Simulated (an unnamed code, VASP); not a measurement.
# AlAs in two plane-wave programs

Aim: how closely do two programs agree when they are given the same cell, functional and k mesh?

Main program and level: unnamed code; plane waves, with VASP 6.6.1 beside it; single point at LDA.

## Step 1: The structure

Symmetry: P6_3mc, No. 186, hexagonal system. Conventional cell: a = 4.002 Å, b = 4.002 Å, c = 6.578 Å, α = 90.00°, β = 90.00°, γ = 120.00°. Nearest to As lie 4 Al at 2.45 to 2.46 Å. Al has 4 As at 2.45 to 2.46 Å nearest. Farther neighbours are not listed.

Structure file:

```cif
data_structure
_symmetry_space_group_name_H-M 'P 1'
_symmetry_Int_Tables_number 1
_cell_length_a 4.0024
_cell_length_b 4.0024
_cell_length_c 6.5778
_cell_angle_alpha 90.000
_cell_angle_beta 90.000
_cell_angle_gamma 120.000
_cell_volume 91.25
loop_
_atom_site_label
_atom_site_type_symbol
_atom_site_fract_x
_atom_site_fract_y
_atom_site_fract_z
_atom_site_occupancy
As1 As 0.66667 0.33333 0.87532 1
As2 As 0.33333 0.66667 0.37532 1
Al3 Al 0.66667 0.33333 0.50068 1
Al4 Al 0.33333 0.66667 0.00068 1
```

## Step 2: VASP: single point, LDA

A single point gives forces, pressure and levels at one fixed geometry, so differences don't come from the geometry; what else differs is listed under the comparison.

Lines of VASP's logs that name or quote its potential files are left out.

Input file INCAR:

```
SYSTEM = AlAs
PREC = Accurate
ENCUT = 400
EDIFF = 1E-07
NELM = 100
ISMEAR = 0
SIGMA = 0.01
LREAL = .FALSE.
ALGO = Normal
GGA = CA
NBANDS = 14
LORBIT = 11
LWAVE = .FALSE.
LCHARG = .FALSE.
KPAR = 2
```

Input file POSCAR:

```
AlAs
1.0
    4.0023940520      0.0000000000      0.0000000000
   -2.0011970260      3.4661749250      0.0000000000
    0.0000000000      0.0000000000      6.5778050000
As Al
2 2
Direct
    0.6666666667      0.3333333333      0.8753170000
    0.3333333333      0.6666666667      0.3753170000
    0.6666666667      0.3333333333      0.5006830000
    0.3333333333      0.6666666667      0.0006830000
```

Input file KPOINTS:

```
Automatic mesh
0
Gamma
7 7 4
0 0 0
```

The projector-augmented-wave data sets are As and Al (PBE family, release 64).

Started as:

```sh
$ mpirun -np 2 vasp_std
```

Numbers of over 12 decimals in the logs are rounded to 6 here.

Log:

```text
[banner, memory and clock lines left out]
running    2 mpi-ranks, on    1 nodes
 distrk:  each k-point on    1 cores,    2 groups
 distr:  one band on    1 cores,    1 groups

 POSCAR found type information on POSCAR AsAl
 POSCAR found :  2 types and       4 ions
|                                                                             |
|               ----> ADVICE to this user running VASP <----                  |
|                                                                             |
|     You enforced a specific xc type in the INCAR file but a different       |
|     [... a line on the potential file left out ...]
|     I HOPE YOU KNOW WHAT YOU ARE DOING!                                     |
|                                                                             |

 LDA part: xc-table for (Slater(with rela. corr.)+CA(PZ))
 , standard interpolation
 POSCAR, INCAR and KPOINTS ok, starting setup
 FFT: planning ... GRIDC
 FFT: planning ... GRID_SOFT
 FFT: planning ... GRID
 WAVECAR not read
 entering main loop
       N       E                     dE             d eps       ncg     rms          rms(c)
DAV:   1     0.340979864611E+02    0.34098E+02   -0.50548E+03   672   0.750E+02
DAV:   2    -0.185872419086E+02   -0.52685E+02   -0.48761E+02   896   0.121E+02
DAV:   3    -0.216195509810E+02   -0.30323E+01   -0.30164E+01   912   0.312E+01
DAV:   4    -0.216547739845E+02   -0.35223E-01   -0.35219E-01   768   0.413E+00
DAV:   5    -0.216554663820E+02   -0.69240E-03   -0.69239E-03   978   0.584E-01    0.445E+00
DAV:   6    -0.211162739596E+02    0.53919E+00   -0.65328E-01   762   0.372E+00    0.251E+00
DAV:   7    -0.209996885852E+02    0.11659E+00   -0.31094E-01   822   0.255E+00    0.860E-01
DAV:   8    -0.209927550152E+02    0.69336E-02   -0.17643E-02   738   0.764E-01    0.101E-01
DAV:   9    -0.209927556019E+02   -0.58667E-06   -0.77198E-04   836   0.178E-01    0.471E-02
DAV:  10    -0.209927875137E+02   -0.31912E-04   -0.50252E-05   826   0.423E-02    0.855E-03
DAV:  11    -0.209927861620E+02    0.13517E-05   -0.83210E-06   822   0.161E-02    0.683E-03
DAV:  12    -0.209927855681E+02    0.59395E-06   -0.18722E-06   828   0.685E-03    0.158E-03
DAV:  13    -0.209927855776E+02   -0.94840E-08   -0.94227E-08   542   0.187E-03
   1 F= -.20992786E+02 E0= -.20992786E+02  d E =-.546823E-25
```

OUTCAR, selected parts (step 2):

```text
ion  position               nearest neighbor table
   1  0.667  0.333  0.875-   4 2.45   4 2.45   4 2.45   3 2.46
   2  0.333  0.667  0.375-   3 2.45   3 2.45   3 2.45   4 2.46
   3  0.667  0.333  0.501-   2 2.45   2 2.45   2 2.45   1 2.46
   4  0.333  0.667  0.001-   1 2.45   1 2.45   1 2.45   2 2.46

  LATTYP: Found a hexagonal cell.
 ALAT       =     4.0023940520
 C/A-ratio  =     1.6434676133

 Subroutine GETGRP returns: Found 12 space group operations
 (whereof  6 operations were pure point group operations)

The static configuration has the point symmetry C_3v.
 The point group associated with its full space group is C_6v.

 Found     24 irreducible k-points:

   k-points           NKPTS =     24   k-points in BZ     NKDIM =     24   number of bands    NBANDS=     14

   dimension x,y,z NGX =    28 NGY =   28 NGZ =   48
   dimension x,y,z NGXF=    56 NGYF=   56 NGZF=   96

   ENCUT  =  400.0 eV  29.40 Ry    5.42 a.u.   6.53  6.53 10.73*2*pi/ulx,y,z

   NELECT =      16.0000    total number of electrons

 k-points in reciprocal lattice and weights: Automatic mesh
   0.00000000  0.00000000  0.00000000       0.005
   0.14285714  0.00000000  0.00000000       0.031
   0.28571429 -0.00000000  0.00000000       0.031
   0.42857143  0.00000000  0.00000000       0.031
   0.14285714  0.14285714  0.00000000       0.031
   0.28571429  0.14285714  0.00000000       0.061
   0.42857143  0.14285714  0.00000000       0.031
   0.28571429  0.28571429  0.00000000       0.031
   0.00000000  0.00000000  0.25000000       0.010
[...]
0.42857143  0.14285714  0.50000000       0.031
   0.28571429  0.28571429  0.50000000       0.031

 average (electrostatic) potential at core
       1 -49.3646       2 -49.3646       3 -75.7781       4 -75.7781

 E-fermi :   3.7854

 k-point     1 :       0.0000    0.0000    0.0000
  band No.  band energies     occupation
    ...
      4       2.7437      2.00000
      5       2.7437      2.00000
      6       3.5916      2.00000
      7       3.7158      2.00000
      8       3.7158      2.00000
      9       5.3886      0.00000
     10       5.5797      0.00000
     11       7.6471      0.00000
     12       7.6471      0.00000
     13       8.0876      0.00000
    ...

 k-point     2 :       0.1429    0.0000    0.0000
  band No.  band energies     occupation
    ...
      4       1.4590      2.00000
      5       2.3177      2.00000
      6       2.4045      2.00000
      7       3.3922      2.00000
      8       3.5325      2.00000
      9       6.2634      0.00000
     10       6.5737      0.00000
     11       7.6470      0.00000
     12       8.0616      0.00000
     13       8.3103      0.00000
    ...

 k-point     3 :       0.2857   -0.0000    0.0000
  band No.  band energies     occupation
    ...
      4      -0.0123      2.00000
      5       0.5300      2.00000
      6       1.8498      2.00000
      7       2.7213      2.00000
      8       3.1272      2.00000
      9       5.8361      0.00000
     10       6.9898      0.00000
     11       7.7425      0.00000
     12       8.4253      0.00000
     13       8.6777      0.00000
    ...

  Total       -0.6062187     -0.6062187     -0.6376741      0.0000000     -0.0000000      0.0000000
  in kB      -10.6436006    -10.6436006    -11.1958742      0.0000000     -0.0000000      0.0000000
  external PRESSURE =     -10.8276918 kB  Pullay stress =       0.0000000 kB

  energy-cutoff  :      400.00
  volume of cell :       91.25
      direct lattice vectors                 reciprocal lattice vectors
     4.002394052  0.000000000  0.000000000     0.249850461  0.144251231  0.000000000
    -2.001197026  3.466174925  0.000000000     0.000000000  0.288502462  0.000000000
     0.000000000  0.000000000  6.577805000     0.000000000  0.000000000  0.152026398

 POSITION                                       TOTAL-FORCE (eV/Angst)
 -----------------------------------------------------------------------------------
      2.00120      1.15539      5.75766         0.000000     -0.000000     -0.005488
     -0.00000      2.31078      2.46876        -0.000000      0.000000     -0.005488
      2.00120      1.15539      3.29340         0.000000     -0.000000      0.005488
     -0.00000      2.31078      0.00449        -0.000000      0.000000      0.005488
 -----------------------------------------------------------------------------------
    total drift:                               -0.000000     -0.000000      0.000436

  FREE ENERGIE OF THE ION-ELECTRON SYSTEM (eV)
  ---------------------------------------------------
  free  energy   TOTEN  =       -20.9927855776 eV

  energy  without entropy=      -20.9927855776  energy(sigma->0) =      -20.99278558

 total charge
# of ion       s       p       d       tot
------------------------------------------
    1        1.205   1.684   0.024   2.913
    2        1.205   1.684   0.024   2.913
    3        0.398   0.366   0.000   0.764
    4        0.398   0.366   0.000   0.764
--------------------------------------------------
tot          3.206   4.100   0.048   7.353

[... 3 further parts left out ...]
```

The PAW data sets were made with PBE, though LDA sets exist; this is a small mismatch.

## Step 3: unnamed code: single point, LDA

The unnamed code runs on its default PAW (the set named soft_2) files.

The same cell, functional (in two slightly different forms), mesh and smearing now go to the unnamed code, which takes its cutoff from its data sets.

Input file input.yaml:

```yaml
crystal:
  lattice:
    - [4.002394052, 0.0, 0.0]
    - [-2.001197026, 3.466174925, 0.0]
    - [0.0, 0.0, 6.577805]
  atoms:
    - { symbol: As, position: [0.6666666667, 0.3333333333, 0.875317] }
    - { symbol: As, position: [0.3333333333, 0.6666666667, 0.375317] }
    - { symbol: Al, position: [0.6666666667, 0.3333333333, 0.500683] }
    - { symbol: Al, position: [0.3333333333, 0.6666666667, 0.000683] }
hamiltonian:
  xc: lda
  pseudopotentials: { kind: paw }
kpoints:
  mp_grid: { grid: [7, 7, 4] }
scf:
  occupations: { method: gaussian, width: 0.01 }
  n_extra_bands: 5
output:
  forces: true
  stress: true
  eigenvalues: true
```

Started as:

```sh
$ dft run input.yaml --threads 2 --pin off --max-ram 4608MiB --backend cpu --events-out ev --progress --plain --runs-dir out
```

Log:

```text
scf.n_extra_bands = 5 over 18 filled bands (N_el = 36.0): the run solves 23 bands
Engine: dft, aarch64-unknown-linux-gnu
Pseudopotentials: kind: paw
Pseudopotential: As, paw, valence charge 15, recommended cutoff 420 eV (normal), As.paw
Pseudopotential: Al, paw, valence charge 3, recommended cutoff 420 eV (normal), Al.paw
Functional definition: SPW92
  exchange = slater_x
  correlation = pw_c
Crystal: 4 atoms, lattice volume = 91.254 Å³
Basis set: ecut = 420 eV, 1785 PW (Γ)
Bands: 23, of which v1, the nominal top of the filled ones, is band 18 counted from 1 (17 counted from 0)
Symmetry: 12 space group operations
Space group: P63mc (ITA 186), of the structure as read, at distance tolerance 4.5e-5 Å
k-points: 24 of 196 (time reversal used)
Non-local potential: As, projectors of the file, l = 0: 2, l = 1: 2, l = 2: 3, l = 3: 1
Non-local potential: Al, projectors of the file, l = 0: 2, l = 1: 2, l = 2: 1
PAW form: soft (Blöchl's): semilocal exchange-correlation on the pseudo side does not see the compensation charge
PAW frozen core: As, regenerated for the run's functional, and the local potential with it (the file was generated under x = pbe(κ = 0.804, μ = 0.219515), c = pbe(β = 0.066725))
PAW frozen core: Al, regenerated for the run's functional, and the local potential with it (the file was generated under x = pbe(κ = 0.804, μ = 0.219515), c = pbe(β = 0.066725))
PAW one-centre angular grid: As, 590 points (default); XC on 64 Gauss nodes
PAW one-centre angular grid: Al, 110 points (default); XC on 64 Gauss nodes
Initial density: superposition of atomic densities (neutral atoms: chi_scale 0, normalization atom), corrected by the library's trained network
Initial wavefunctions: pseudopotential atomic-orbital guess
Functional: x = slater, c = lda
SCF iter   1: F=—  HF=-10574.950443 eV  |F-HF|=—  |Δ(HF+E_count)|=         —  Δρ=3.85e-3  dr2=6.61e-3  ethr=1.77e-3  ⟨swp⟩=6.6  Hψ=2769  notcnv=0
preconditioner: auto → Resta (q_TF=auto, 2.337 Å⁻¹)  ε∞=4.2  [insulator: Δε(μ)=1.659 eV  Ē_g=8.694 eV  σ=0.010 eV  W_gap=1.00  n_scr=22 (ndim 8)  ℏωp=15.5 eV  f_vac=0.018  D(μ)=0.00/eV (n_scr^D=0)  ε∞_Penn≈4.2]
SCF iter   2: F=—  HF=-10574.948522 eV  |F-HF|=—  |Δ(HF+E_count)|=   1.92e-3  Δρ=2.21e-3  dr2=2.33e-3  ethr=1.84e-5  ⟨swp⟩=2.1  Hψ=914  notcnv=0  defer=24
SCF iter   3: F=—  HF=-10574.948282 eV  |F-HF|=—  |Δ(HF+E_count)|=   2.39e-4  Δρ=2.75e-4  dr2=8.14e-5  ethr=6.48e-6  ⟨swp⟩=2.0  Hψ=619  notcnv=0  defer=24
SCF iter   4: F=—  HF=-10574.948282 eV  |F-HF|=—  |Δ(HF+E_count)|=   3.88e-7  Δρ=6.18e-5  dr2=4.06e-6  ethr=2.26e-7  ⟨swp⟩=2.1  Hψ=702  notcnv=0  defer=24
SCF iter   5: F=—  HF=-10574.948283 eV  |F-HF|=—  |Δ(HF+E_count)|=   1.40e-6  Δρ=1.46e-5  dr2=3.07e-7  ethr=1.13e-8  ⟨swp⟩=2.4  Hψ=740  notcnv=0  defer=24
SCF iter   6: F=-10574.948283 eV  HF=-10574.948284 eV  |F-HF|=8.29e-8  |Δ(HF+E_count)|=   1.30e-7  Δρ=6.07e-6  dr2=2.77e-8  ethr=2.78e-10  ⟨swp⟩=7.2  Hψ=2277  notcnv=0
SCF 1 converged in 6 iterations: F = -10574.948283 eV  dr2 = 2.77e-8
  greatest PAW one-centre occupation: 0.999 electrons in one spin orbital (limit 2), on the As atom at site 1 (counted from 0), in its partial waves of l = 2
SCF converged after 6 iterations
Free energy (F): -10574.948283 eV
Harris-Foulkes:  -10574.948284 eV  (|F-HF|=8.29e-8)
Internal energy: -10574.948283 eV  (E = F + TS)
E sigma→0 (E₀):  -10574.948283 eV
Fermi energy:    6.984764 eV
--- Per-component energies (eV) ---
  E_band       = -546.986496
  E_kinetic    = 254.331603
  E_local      = -4258.079390  (includes V_loc(G=0)·N_el)
  E_nonlocal   = -1308.342420
  E_hartree    = 2269.378259
  E_xc         = -236.641164
  E_vxc        = -217.924427  (∫ρ·V_xc dr)
  E_paw        = -4394.893487  (= ΣΔE_a)
  E_vpaw       = 444.259570  (= ΣTr[D̂ρ^β])
  E_aug_tail   = 0.000011  (compensation charges beyond the density's cutoff)
  E_ewald      = -2904.963588
  E_core_change = 4.261893  (= ΣΔE_core)
  E_smearing   = -0.000000  (= −TS)
  E_closure    = -0.000000  (closes the sum)
  Σ components = -10574.948283   (vs F -10574.948283, Δ=0.00e0)
--- Forces (eV/Å), atoms counted from 1 ---
  atom   1  As     0.00000000     0.00000000    -0.00307196
  atom   2  As    -0.00000000    -0.00000000    -0.00307196
  atom   3  Al     0.00000000     0.00000000     0.00307303
  atom   4  Al    -0.00000000    -0.00000000     0.00307303
  max |Σ_I F_I| component: 2.15e-6 eV/Å
--- Stress (GPa, compression-positive) ---
       -1.650104       0.000000       0.000000
       -0.000000      -1.650104       0.000000
        0.000000       0.000000      -1.704779
  P = ⅓ Tr σ = -1.6683 GPa (-16.683 kbar)
--- Band table (eV; the first three rows and the last of 24) ---
  k-point 0: bands = [... 14 lower, 5.1894, 6.0297, 6.1526, 6.1526, 7.8169, 7.9680, 10.1040, 10.1040, ... 1 higher]
  k-point 1: bands = [... 14 lower, 5.3069, 5.3069, 5.9815, 5.9815, 8.0225, 8.9460, 10.2439, 10.2439, ... 1 higher]
  k-point 2: bands = [... 14 lower, 5.6183, 5.6183, 5.6183, 5.6183, 8.5836, 8.5836, 10.6826, 10.6826, ... 1 higher]
  k-point 23: bands = [... 14 lower, 2.9065, 2.9065, 4.7799, 4.7799, 8.8080, 8.8080, 10.7991, 10.7991, ... 1 higher]
```

Elapsed: 3.5 s, on 2 threads of Arm Neoverse N1, shared host; peak memory 0.29 GiB.

The run ends at a pressure of -1.67 GPa, with forces up to 0.0031 eV/Å.

## Step 4: Side by side

Known differences besides the potentials themselves: the two LDA forms differ slightly; the data sets hold 36 valence electrons in the unnamed code (default PAW (the set named soft_2) files) and 16 in VASP; the cutoff is 420 eV in the unnamed code and 400 eV in VASP; the unnamed code makes its cores anew for this functional, VASP keeps those of its PBE data sets; VASP's log shows a relativistic correction to its local exchange, the unnamed code's none. Total energies have different zeros and are not compared.

Compared:

| quantity | unnamed code | VASP | difference |
| --- | --- | --- | --- |
| pressure (GPa) | -1.67 | -1.08 | -0.59 |
| gap on the k mesh (eV) | 1.664 | 1.673 | -0.008 |

At this near-relaxed geometry the largest component of a force difference is 2 meV/Å. A gap on the mesh is an upper bound, since the band edges may lie between its points.

## Step 5: Other set-ups

Further runs change the set-up of one program: the unnamed code's method, potentials or start, or VASP's data sets, cutoff or form of LDA. The table gives the unnamed code less VASP for each quantity, since a change that brings one quantity closer may part another.

| run | r.m.s. force difference (meV/Å) | pressure (GPa) | gap on the k mesh (eV) |
| --- | --- | --- | --- |
| as above | 1.4 | -0.59 | -0.0085 |
| unnamed code's all-electron LAPW method | 1.4 | -0.59 | -0.012 |

The further unnamed-code run took 42 s on 2 threads of Arm Neoverse N1, shared host.

## Step 6: Results

| Property | Result |
| --- | --- |
| difference in gap on the k mesh (single point, LDA) | -0.0085 eV |
| difference in pressure (single point, LDA) | -0.59 GPa |

**Reading.** The difference in pressure is -0.59 GPa (single point, LDA), within the 1 GPa picked in this series as the mark of a large difference. Single point, LDA, the unnamed code's all-electron LAPW method: the difference in gap on the k mesh goes from -0.0085 to -0.012 eV. Such differences can come from data sets, numerical settings and the points named under the comparisons, not from the functional's error against experiment.

[Lines on the potential files, build, host, timing and source positions are cut from VASP's logs without a mark.]

[Logs are printed without paths, hosts, clocks, repeated set-up lines and the standing remarks that a program may print on its own settings, such as how far it seeks lower states.]

[Hosts, paths, dates, database ids (printed as entryN), source tags and the programs' standing remarks are cut or masked in the printed files.]

[VASP's PBE data sets in a run with another functional are called a small mismatch above; for pressures it isn't always small: they can move by 1 GPa and more.]
